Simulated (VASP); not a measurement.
# SrSnP (P4/nmm) in VASP: a series of runs

The runs below take SrSnP through single point, with r2SCAN.

All numbers are computed with VASP 6.6.1; they aren't measurements. Logs are shortened: lines on timing, memory, paths and dates and some standing lists are left out, and cuts for length are marked.

## 1. The cell of the first run

Symmetry: P4/nmm, No. 129, tetragonal system. Conventional cell: a = 4.422 Å, b = 4.422 Å, c = 9.070 Å, α = 90.00°, β = 90.00°, γ = 90.00°. Within 4.1 Å of Sr (site symmetry 4mm) lie 5 P at 3.10 to 3.13 Å and 5 Sn at 3.50 to 4.03 Å. Within 3.3 Å of Sn (site symmetry 4mm) lie 1 P at 2.47 Å and 4 Sn at 3.27 Å. Within 3.3 Å of P (site symmetry 4mm) lie 1 Sn at 2.47 Å and 5 Sr at 3.10 to 3.13 Å.

## 2. Single point, r2SCAN (29.56 Å³/atom)

POSCAR reads:

```
SrSnP
1.0
    4.4218214211      0.0000000000      0.0000000000
    0.0000000000      4.4218214211      0.0000000000
    0.0000000000      0.0000000000      9.0702342781
Sr Sn P
2 2 2
Direct
    0.0000000000      0.5000000000      0.6664119991
    0.5000000000      0.0000000000      0.3335880009
    0.5000000000      0.0000000000      0.9473536672
    0.0000000000      0.5000000000      0.0526463328
    0.0000000000      0.5000000000      0.3247816243
    0.5000000000      0.0000000000      0.6752183757
```

INCAR.step1 reads:

```
  ALGO = Normal
  EDIFF = 1E-4
  ENCUT = 520
  GGA = PE
  ISMEAR = 0
  LASPH = True
  LCHARG = False
  LREAL = False
  LWAVE = True
  NBANDS = 38
  NELM = 80
  PREC = Accurate
  SIGMA = 0.1
```

INCAR.step2 reads:

```
  ALGO = Normal
  EDIFF = 1E-7
  ENCUT = 520
  ISIF = 2
  ISMEAR = 0
  ISTART = 1
  LASPH = True
  LCHARG = True
  LELF = True
  LMIXTAU = True
  LREAL = False
  LVHAR = True
  LWAVE = False
  METAGGA = R2SCAN
  NBANDS = 38
  NELM = 80
  PREC = Accurate
  SIGMA = 0.1
```

KPOINTS reads:

```
k-points
0
Gamma
  8 8 4
```

Potentials or basis: VASP PAW PBE potentials, release 64 (Sr_sv, Sn_d, P).

Command:

```
$ cat potpaw_PBE.64/Sr_sv/POTCAR potpaw_PBE.64/Sn_d/POTCAR potpaw_PBE.64/P/POTCAR > POTCAR
$ cp INCAR.step1 INCAR
$ mpirun -np 1 vasp_std > vasp.out
$ cp INCAR.step2 INCAR
$ mpirun -np 1 vasp_std > vasp.out
```

OUTCAR:

```text
EDIFF = 1E-7
   ENCUT = 520
   ISIF = 2
   ISMEAR = 0
   ISTART = 1
   LASPH = True
   LREAL = False
   METAGGA = R2SCAN
   NELM = 80
   PREC = Accurate

 ion  position               nearest neighbor table
   1  0.000  0.500  0.666-   5 3.10   6 3.13   6 3.13   6 3.13   6 3.13   4 3.50   3 4.03   3 4.03
                             3 4.03   3 4.03   2 4.35   2 4.35   2 4.35   2 4.35
   2  0.500  0.000  0.334-   6 3.10   5 3.13   5 3.13   5 3.13   5 3.13   3 3.50   4 4.03   4 4.03
                             4 4.03   4 4.03   1 4.35   1 4.35   1 4.35   1 4.35
   3  0.500  0.000  0.947-   6 2.47   4 3.27   4 3.27   4 3.27   4 3.27   2 3.50   1 4.03   1 4.03
                             1 4.03   1 4.03
   4  0.000  0.500  0.053-   5 2.47   3 3.27   3 3.27   3 3.27   3 3.27   1 3.50   2 4.03   2 4.03
                             2 4.03   2 4.03
   5  0.000  0.500  0.325-   4 2.47   1 3.10   2 3.13   2 3.13   2 3.13   2 3.13
   6  0.500  0.000  0.675-   3 2.47   2 3.10   1 3.13   1 3.13   1 3.13   1 3.13

  LATTYP: Found a simple tetragonal cell.
 ALAT       =     4.4218214211
 C/A-ratio  =     2.0512439138

  Lattice vectors:

 A1 = (   4.4218214211,   0.0000000000,   0.0000000000)
 A2 = (   0.0000000000,   4.4218214211,   0.0000000000)
 A3 = (   0.0000000000,   0.0000000000,   9.0702342781)

Analysis of symmetry for initial positions (statically):
=====================================================================
 Subroutine PRICEL returns:
 Original cell was already a primitive cell.

 Routine SETGRP: Setting up the symmetry group for a
 simple tetragonal supercell.

 Subroutine GETGRP returns: Found 16 space group operations
 (whereof  8 operations were pure point group operations)
 out of a pool of 16 trial point group operations.

The static configuration has the point symmetry D_2d.
 The point group associated with its full space group is D_4h.

Analysis of symmetry for dynamics (positions and initial velocities):
=====================================================================
 Subroutine PRICEL returns:
 Original cell was already a primitive cell.

 Routine SETGRP: Setting up the symmetry group for a
 simple tetragonal supercell.

 Subroutine GETGRP returns: Found 16 space group operations
 (whereof  8 operations were pure point group operations)
 out of a pool of 16 trial point group operations.

The dynamic configuration has the point symmetry D_2d.
 The point group associated with its full space group is D_4h.

 Subroutine INISYM returns: Found 16 space group operations
 (whereof  8 operations are pure point group operations),
 and found     1 'primitive' translations

----------------------------------------------------------------------------------------

                                     Primitive cell

  volume of cell :     177.3458

  direct lattice vectors                    reciprocal lattice vectors
     4.421821421  0.000000000  0.000000000     0.226151150  0.000000000  0.000000000
     0.000000000  4.421821421  0.000000000     0.000000000  0.226151150  0.000000000
     0.000000000  0.000000000  9.070234278     0.000000000  0.000000000  0.110250735

  length of vectors
     4.421821421  4.421821421  9.070234278     0.226151150  0.226151150  0.110250735

  position of ions in fractional coordinates (direct lattice)
     0.000000000  0.500000000  0.666411999
     0.500000000  0.000000000  0.333588001
     0.500000000  0.000000000  0.947353667
     0.000000000  0.500000000  0.052646333
     0.000000000  0.500000000  0.324781624
     0.500000000  0.000000000  0.675218376

  ion indices of the primitive-cell ions
   primitive index   ion index
                 1           1
                 2           2
                 3           3
                 4           4
                 5           5
                 6           6

----------------------------------------------------------------------------------------

 KPOINTS: k-points

Automatic generation of k-mesh.
 Grid dimensions read from file:
 generate k-points for:    8    8    4

 Generating k-lattice:

  Cartesian coordinates                     Fractional coordinates (reciprocal lattice)
     0.028268894  0.000000000  0.000000000     0.125000000  0.000000000  0.000000000
     0.000000000  0.028268894  0.000000000     0.000000000  0.125000000  0.000000000
     0.000000000  0.000000000  0.027562684     0.000000000  0.000000000  0.250000000

  Length of vectors
     0.028268894  0.028268894  0.027562684

  Shift w.r.t. Gamma in fractional coordinates (k-lattice)
     0.000000000  0.000000000  0.000000000

 Subroutine IBZKPT returns following result:
 ===========================================

 Found     45 irreducible k-points:

 Following reciprocal coordinates:
            Coordinates               Weight
  0.000000  0.000000  0.000000      1.000000
  0.125000  0.000000  0.000000      4.000000
  0.250000  0.000000  0.000000      4.000000
  0.375000  0.000000  0.000000      4.000000
  0.500000  0.000000  0.000000      2.000000
  0.125000  0.125000  0.000000      4.000000
[... 16 lines left out ...]
  0.375000  0.125000  0.250000     16.000000
  0.500000  0.125000  0.250000      8.000000
 [... further k-points ...]
   k-points           NKPTS =     45   k-points in BZ     NKDIM =     45   number of bands    NBANDS=     38
   number of dos      NEDOS =    301   number of ions     NIONS =      6
   total plane-waves  NPLWV =  90720
   dimension x,y,z NGX =    36 NGY =   36 NGZ =   70
   dimension x,y,z NGXF=    72 NGYF=   72 NGZF=  140
   ions per type =               2   2   2
   NGX,Y,Z   is equivalent  to a cutoff of  13.53, 13.53, 12.83 a.u.
   NGXF,Y,Z  is equivalent  to a cutoff of  27.07, 27.07, 25.66 a.u.
 SYSTEM =  unknown system
   PREC   = accura    normal or accurate (medium, high low for compatibility)
   ISTART =      1    job   : 0-new  1-cont  2-samecut
   ICHARG =      0    charge: 1-file 2-atom 10-const
   ISPIN  =      1    spin polarized calculation?
   LNONCOLLINEAR =      F non collinear calculations
   LSORBIT =      F    spin-orbit coupling
   LASPH  =      T    aspherical Exc in radial PAW
   ENCUT  =  520.0 eV  38.22 Ry    6.18 a.u.   8.22  8.22 16.86*2*pi/ulx,y,z
   NELM   =     80;   NELMIN=  2; NELMDL=  0     # of ELM steps
   EDIFF  = 0.1E-06   stopping-criterion for ELM
   LREAL  =      F    real-space projection
   EDIFFG = 0.1E-05   stopping-criterion for IOM
   NSW    =      0    number of steps for IOM
   IBRION =     -1    ionic relax: 0-MD 1-quasi-New 2-CG
   NFREE  =      0    steps in history (QN), initial steepest desc. (CG)
   ISIF   =      2    stress and relaxation
   ISYM   =      2    0-nonsym 1-usesym 2-fastsym
   POTIM  = 0.5000    time-step for ionic-motion
   TEBEG  =    0.0;   TEEND  =   0.0 temperature during run
   PSTRESS=    0.0 pullay stress
   NELECT =      58.0000    total number of electrons
   NUPDOWN=      -1.0000    fix difference up-down
   EMIN   =  10.00;   EMAX   =-10.00  energy-range for DOS
   EFERMI =   0.00;   METHOD = LEGACY
   ISMEAR =     0;   SIGMA  =   0.10  broadening in eV -4-tet -1-fermi 0-gaus
   EFERMI_NEDOS =   21; number of points for ismear=-14 and -15
   IALGO  =     38    algorithm
   IMIX   =      4    mixing-type and parameters
     AMIX     =   0.40;   BMIX     =  1.00
     AMIX_MAG =   1.60;   BMIX_MAG =  1.00
  volume/ion in A,a.u.               =      29.56       199.46
  Fermi-wavevector in a.u.,A,eV,Ry     =   1.127917  2.131454 17.309292  1.272197
  Thomas-Fermi vector in A             =   2.264605
   LORBIT       =      0    0 simple, 1 ext, 2 COOP (PROOUT), +10 PAW based schemes
   METAGGA = R2SCAN    functional components
   LHFCALC =     F    Hartree Fock is set to
   AEXX    =    0.0000 exact exchange contribution
   IVDW    =     0    specifies the selected vdW correction
   LEPSILON=     F    determine dielectric tensor
   LRPA    =     F    only Hartree local field effects (RPA)
 non-spin polarized calculation
 Gauss-broadening in eV      SIGMA  =   0.10
  energy-cutoff  :      520.00
  volume of cell :      177.35
 maximum number of plane-waves:      4800
 NGX is ok and might be reduce to    36
   NGX = 17   NGY = 17   NGZ = 33

 number of electron      57.9999991 magnetization

 Free energy of the ion-electron system (eV)
  ---------------------------------------------------
  ext. energy  EPLUGINS =         0.00000000
  ---------------------------------------------------
  free energy    TOTEN  =      -102.85637874 eV

  energy without entropy =     -102.84901427  energy(sigma->0) =     -102.85269651

 E-fermi :   4.3016     XC(G=0):  -9.6246

 val. band max:        4.2944347327   @ k =   0.1250   0.0000   0.0000
 cond. band min:       4.3126105153   @ k =   0.0000   0.0000   0.0000
 fundamental gap:      0.0181757826
 Fermi energy:         4.3015604331

 k-point     1 :       0.0000    0.0000    0.0000
  band No.  band energies     occupation
      1     -32.1806      2.00000
      2     -32.1720      2.00000
      3     -17.9877      2.00000
      4     -17.9195      2.00000
      5     -17.8639      2.00000
      6     -17.8320      2.00000
[... 30 lines left out ...]
     37       8.7054      0.00000
     38       8.8851      0.00000

 k-point     2 :       0.1250    0.0000    0.0000
  band No.  band energies     occupation
      1     -32.1798      2.00000
      2     -32.1719      2.00000
      3     -17.9820      2.00000
      4     -17.9141      2.00000
      5     -17.8663      2.00000
      6     -17.8388      2.00000
[... 30 lines left out ...]
     37       8.7612      0.00000
     38       8.7760      0.00000

 k-point     3 :       0.2500    0.0000    0.0000
  band No.  band energies     occupation
      1     -32.1776      2.00000
      2     -32.1715      2.00000
      3     -17.9654      2.00000
      4     -17.8995      2.00000
      5     -17.8713      2.00000
      6     -17.8509      2.00000
[... 30 lines left out ...]
     37       9.0126      0.00000
     38       9.0407      0.00000

 k-point     4 :       0.3750    0.0000    0.0000
  band No.  band energies     occupation
      1     -32.1750      2.00000
      2     -32.1717      2.00000
      3     -17.9387      2.00000
      4     -17.8819      2.00000
      5     -17.8752      2.00000
      6     -17.8662      2.00000
[... 30 lines left out ...]
     37       9.1910      0.00000
     38       9.3569      0.00000
[... 703 lines left out ...]
      4     -17.8949      2.00000
      5     -17.8700      2.00000
      6     -17.8633      2.00000
[... 30 lines left out ...]
     37       9.0255      0.00000
     38       9.0708      0.00000

 k-point    23 :       0.3750    0.1250    0.2500
  band No.  band energies     occupation
      1     -32.1743      2.00000
      2     -32.1713      2.00000
      3     -17.9351      2.00000
      4     -17.8843      2.00000
      5     -17.8727      2.00000
      6     -17.8716      2.00000
[... 30 lines left out ...]
     37       9.0033      0.00000
     38       9.1590      0.00000

 k-point    24 :       0.5000    0.1250    0.2500
  band No.  band energies     occupation
      1     -32.1723      2.00000
      2     -32.1723      2.00000
      3     -17.9062      2.00000
      4     -17.9062      2.00000
      5     -17.8686      2.00000
      6     -17.8686      2.00000
[... 30 lines left out ...]
     37       9.4645      0.00000
     38       9.4645      0.00000

 [... further k-points ...]

------------------------ aborting loop because EDIFF is reached ----------------------------------------

  FORCE on cell =-STRESS in cart. coord.  units (eV):
  Direction    XX          YY          ZZ          XY          YZ          ZX
  --------------------------------------------------------------------------------------
  -------------------------------------------------------------------------------------
  Total       -1.3135733     -1.3135733     -1.4840872      0.0000000      0.0000000     -0.0000000
  in kB      -11.8670829    -11.8670829    -13.4075402      0.0000000      0.0000000     -0.0000000
  external PRESSURE =     -12.3805686 kB  Pullay stress =       0.0000000 kB

 VOLUME and BASIS-vectors are now :
 -----------------------------------------------------------------------------
  energy-cutoff  :      520.00
  volume of cell :      177.35
      direct lattice vectors                 reciprocal lattice vectors
     4.421821421  0.000000000  0.000000000     0.226151150  0.000000000  0.000000000
     0.000000000  4.421821421  0.000000000     0.000000000  0.226151150  0.000000000
     0.000000000  0.000000000  9.070234278     0.000000000  0.000000000  0.110250735

 POSITION                                       TOTAL-FORCE (eV/Angst)
 -----------------------------------------------------------------------------------
      0.00000      2.21091      6.04451         0.000000     -0.000000      0.002222
      2.21091      0.00000      3.02572        -0.000000     -0.000000     -0.002222
      2.21091      0.00000      8.59272        -0.000000     -0.000000     -0.010890
      0.00000      2.21091      0.47751         0.000000     -0.000000      0.010890
      0.00000      2.21091      2.94585         0.000000     -0.000000     -0.027507
      2.21091      0.00000      6.12439         0.000000      0.000000      0.027507
 -----------------------------------------------------------------------------------
    total drift:                                0.000000      0.000000      0.000000

  FREE ENERGIE OF THE ION-ELECTRON SYSTEM (eV)
  ---------------------------------------------------
  free  energy   TOTEN  =      -102.8563787428 eV

  energy  without entropy=     -102.8490142737  energy(sigma->0) =     -102.85269651
```

Run time: 16 min. Hardware: 1 thread of Intel Xeon Platinum 8259CL at 2.50GHz (Skylake/Cascade Lake), shared host; peak memory 0.5 GiB.

Results:

- Free energy: -102.8564 eV
- Pressure: -1.2 GPa
- Largest force: 0.028 eV/Å
- Band gap on the k mesh: zero (bands 29 and 30 overlap by 3.00 eV)

Forces on the atoms (eV/Å):
```
Sr   0.000  0.000  0.002
Sr   0.000  0.000 -0.002
Sn   0.000  0.000 -0.011
Sn   0.000  0.000  0.011
P    0.000  0.000 -0.028
P    0.000  0.000  0.028
```

Stress tensor (GPa, compression positive):
```
-1.19  0.00  0.00
 0.00 -1.19  0.00
 0.00  0.00 -1.34
```

Caveat: the PAW data sets were made with another functional, which shifts forces and pressure a little; spin-orbit coupling is left out, which moves the levels of the heavy elements.

## 3. Single point, r2SCAN (30.42 Å³/atom)

This run uses another cell than the first one, of 30.42 Å³/atom.

POSCAR reads:

```
SrSnP
1.0
    4.4663430773      0.0000000000      0.0000000000
    0.0000000000      4.4663430773      0.0000000000
    0.0000000000      0.0000000000      9.1492476692
Sr Sn P
2 2 2
Direct
    0.0000000000      0.5000000000      0.6661871605
    0.5000000000      0.0000000000      0.3338128395
    0.5000000000      0.0000000000      0.9469672331
    0.0000000000      0.5000000000      0.0530327669
    0.0000000000      0.5000000000      0.3237495172
    0.5000000000      0.0000000000      0.6762504828
```

INCAR.step1 reads:

```
PREC     = Accurate       # precision mode
ENCUT    = 520            # plane-wave cutoff, eV
ISMEAR   = 0              # smearing method
SIGMA    = 0.1            # smearing width, eV
LREAL    = False          # projectors in reciprocal space
LASPH    = True           # aspherical terms in the spheres
NELM     = 80             # most SCF steps
NBANDS   = 38             # bands
GGA      = PE             # functional
ALGO     = Normal         # electronic algorithm
EDIFF    = 1E-4           # SCF threshold, eV
LWAVE    = True           # write WAVECAR
LCHARG   = False          # write CHGCAR
```

INCAR.step2 reads:

```
PREC     = Accurate       # precision mode
ENCUT    = 520            # plane-wave cutoff, eV
EDIFF    = 1E-7           # SCF threshold, eV
ISMEAR   = 0              # smearing method
SIGMA    = 0.1            # smearing width, eV
LREAL    = False          # projectors in reciprocal space
LASPH    = True           # aspherical terms in the spheres
NELM     = 80             # most SCF steps
ALGO     = Normal         # electronic algorithm
ISIF     = 2              # what is computed and relaxed
LWAVE    = False          # write WAVECAR
LCHARG   = False          # write CHGCAR
METAGGA  = R2SCAN         # meta-GGA
LMIXTAU  = True         
NBANDS   = 38             # bands
ISTART   = 1
```

KPOINTS reads:

```
Automatic mesh
0
Gamma
  8 8 4
```

Potentials or basis: VASP PAW PBE potentials, release 64 (Sr_sv, Sn_d, P).

Command:

```
$ cat potpaw_PBE.64/Sr_sv/POTCAR potpaw_PBE.64/Sn_d/POTCAR potpaw_PBE.64/P/POTCAR > POTCAR
$ cp INCAR.step1 INCAR
$ mpirun -np 1 vasp_std > vasp.out
$ cp INCAR.step2 INCAR
$ mpirun -np 1 vasp_std > vasp.out
```

It took 16 min on 1 thread of Intel Xeon Platinum 8259CL at 2.50GHz (Skylake/Cascade Lake), shared host; peak memory 0.5 GiB.

It converged, with:

```yaml
Free_energy: -102.8009 eV
Pressure: -2.3 GPa
Largest_force: 0.021 eV/Å
Band_gap_on_the_k_mesh: zero (bands 29 and 30 overlap by 2.95 eV)
```

Forces on the atoms (eV/Å):
```
Sr   0.000  0.000  0.000
Sr   0.000  0.000  0.000
Sn   0.000  0.000 -0.016
Sn   0.000  0.000  0.016
P    0.000  0.000 -0.021
P    0.000  0.000  0.021
```

Stress tensor (GPa, compression positive):
```
-2.27  0.00  0.00
 0.00 -2.27  0.00
 0.00  0.00 -2.38
```

Levels at points of the mesh, in eV from the Fermi level:
| k point | band 27 | band 28 | band 29 | band 30 | band 31 | band 32 |
| --- | --- | --- | --- | --- | --- | --- |
| (0.00, 0.00, 0.00) | -0.73 | -0.73 | 0.01 | 0.01 | 1.48 | 2.47 |
| (0.50, 0.00, 0.00) | -1.65 | -1.65 | 1.39 | 1.39 | 1.50 | 1.50 |
| (0.50, 0.50, 0.00) | -1.73 | -1.73 | -1.45 | -1.45 | 2.79 | 2.79 |
| (0.00, 0.00, 0.50) | -0.93 | -0.93 | 0.44 | 0.44 | 0.87 | 1.59 |
| (0.50, 0.00, 0.50) | -1.66 | -1.66 | 1.50 | 1.50 | 2.06 | 2.06 |
| (0.50, 0.50, 0.50) | -1.95 | -1.95 | -0.70 | -0.70 | 1.25 | 1.25 |

Caveat: the PAW data sets were made with another functional, which shifts forces and pressure a little; spin-orbit coupling is left out, which moves the levels of the heavy elements.

The gap in the log of VASP goes by the Fermi energy; the results here count the filled bands.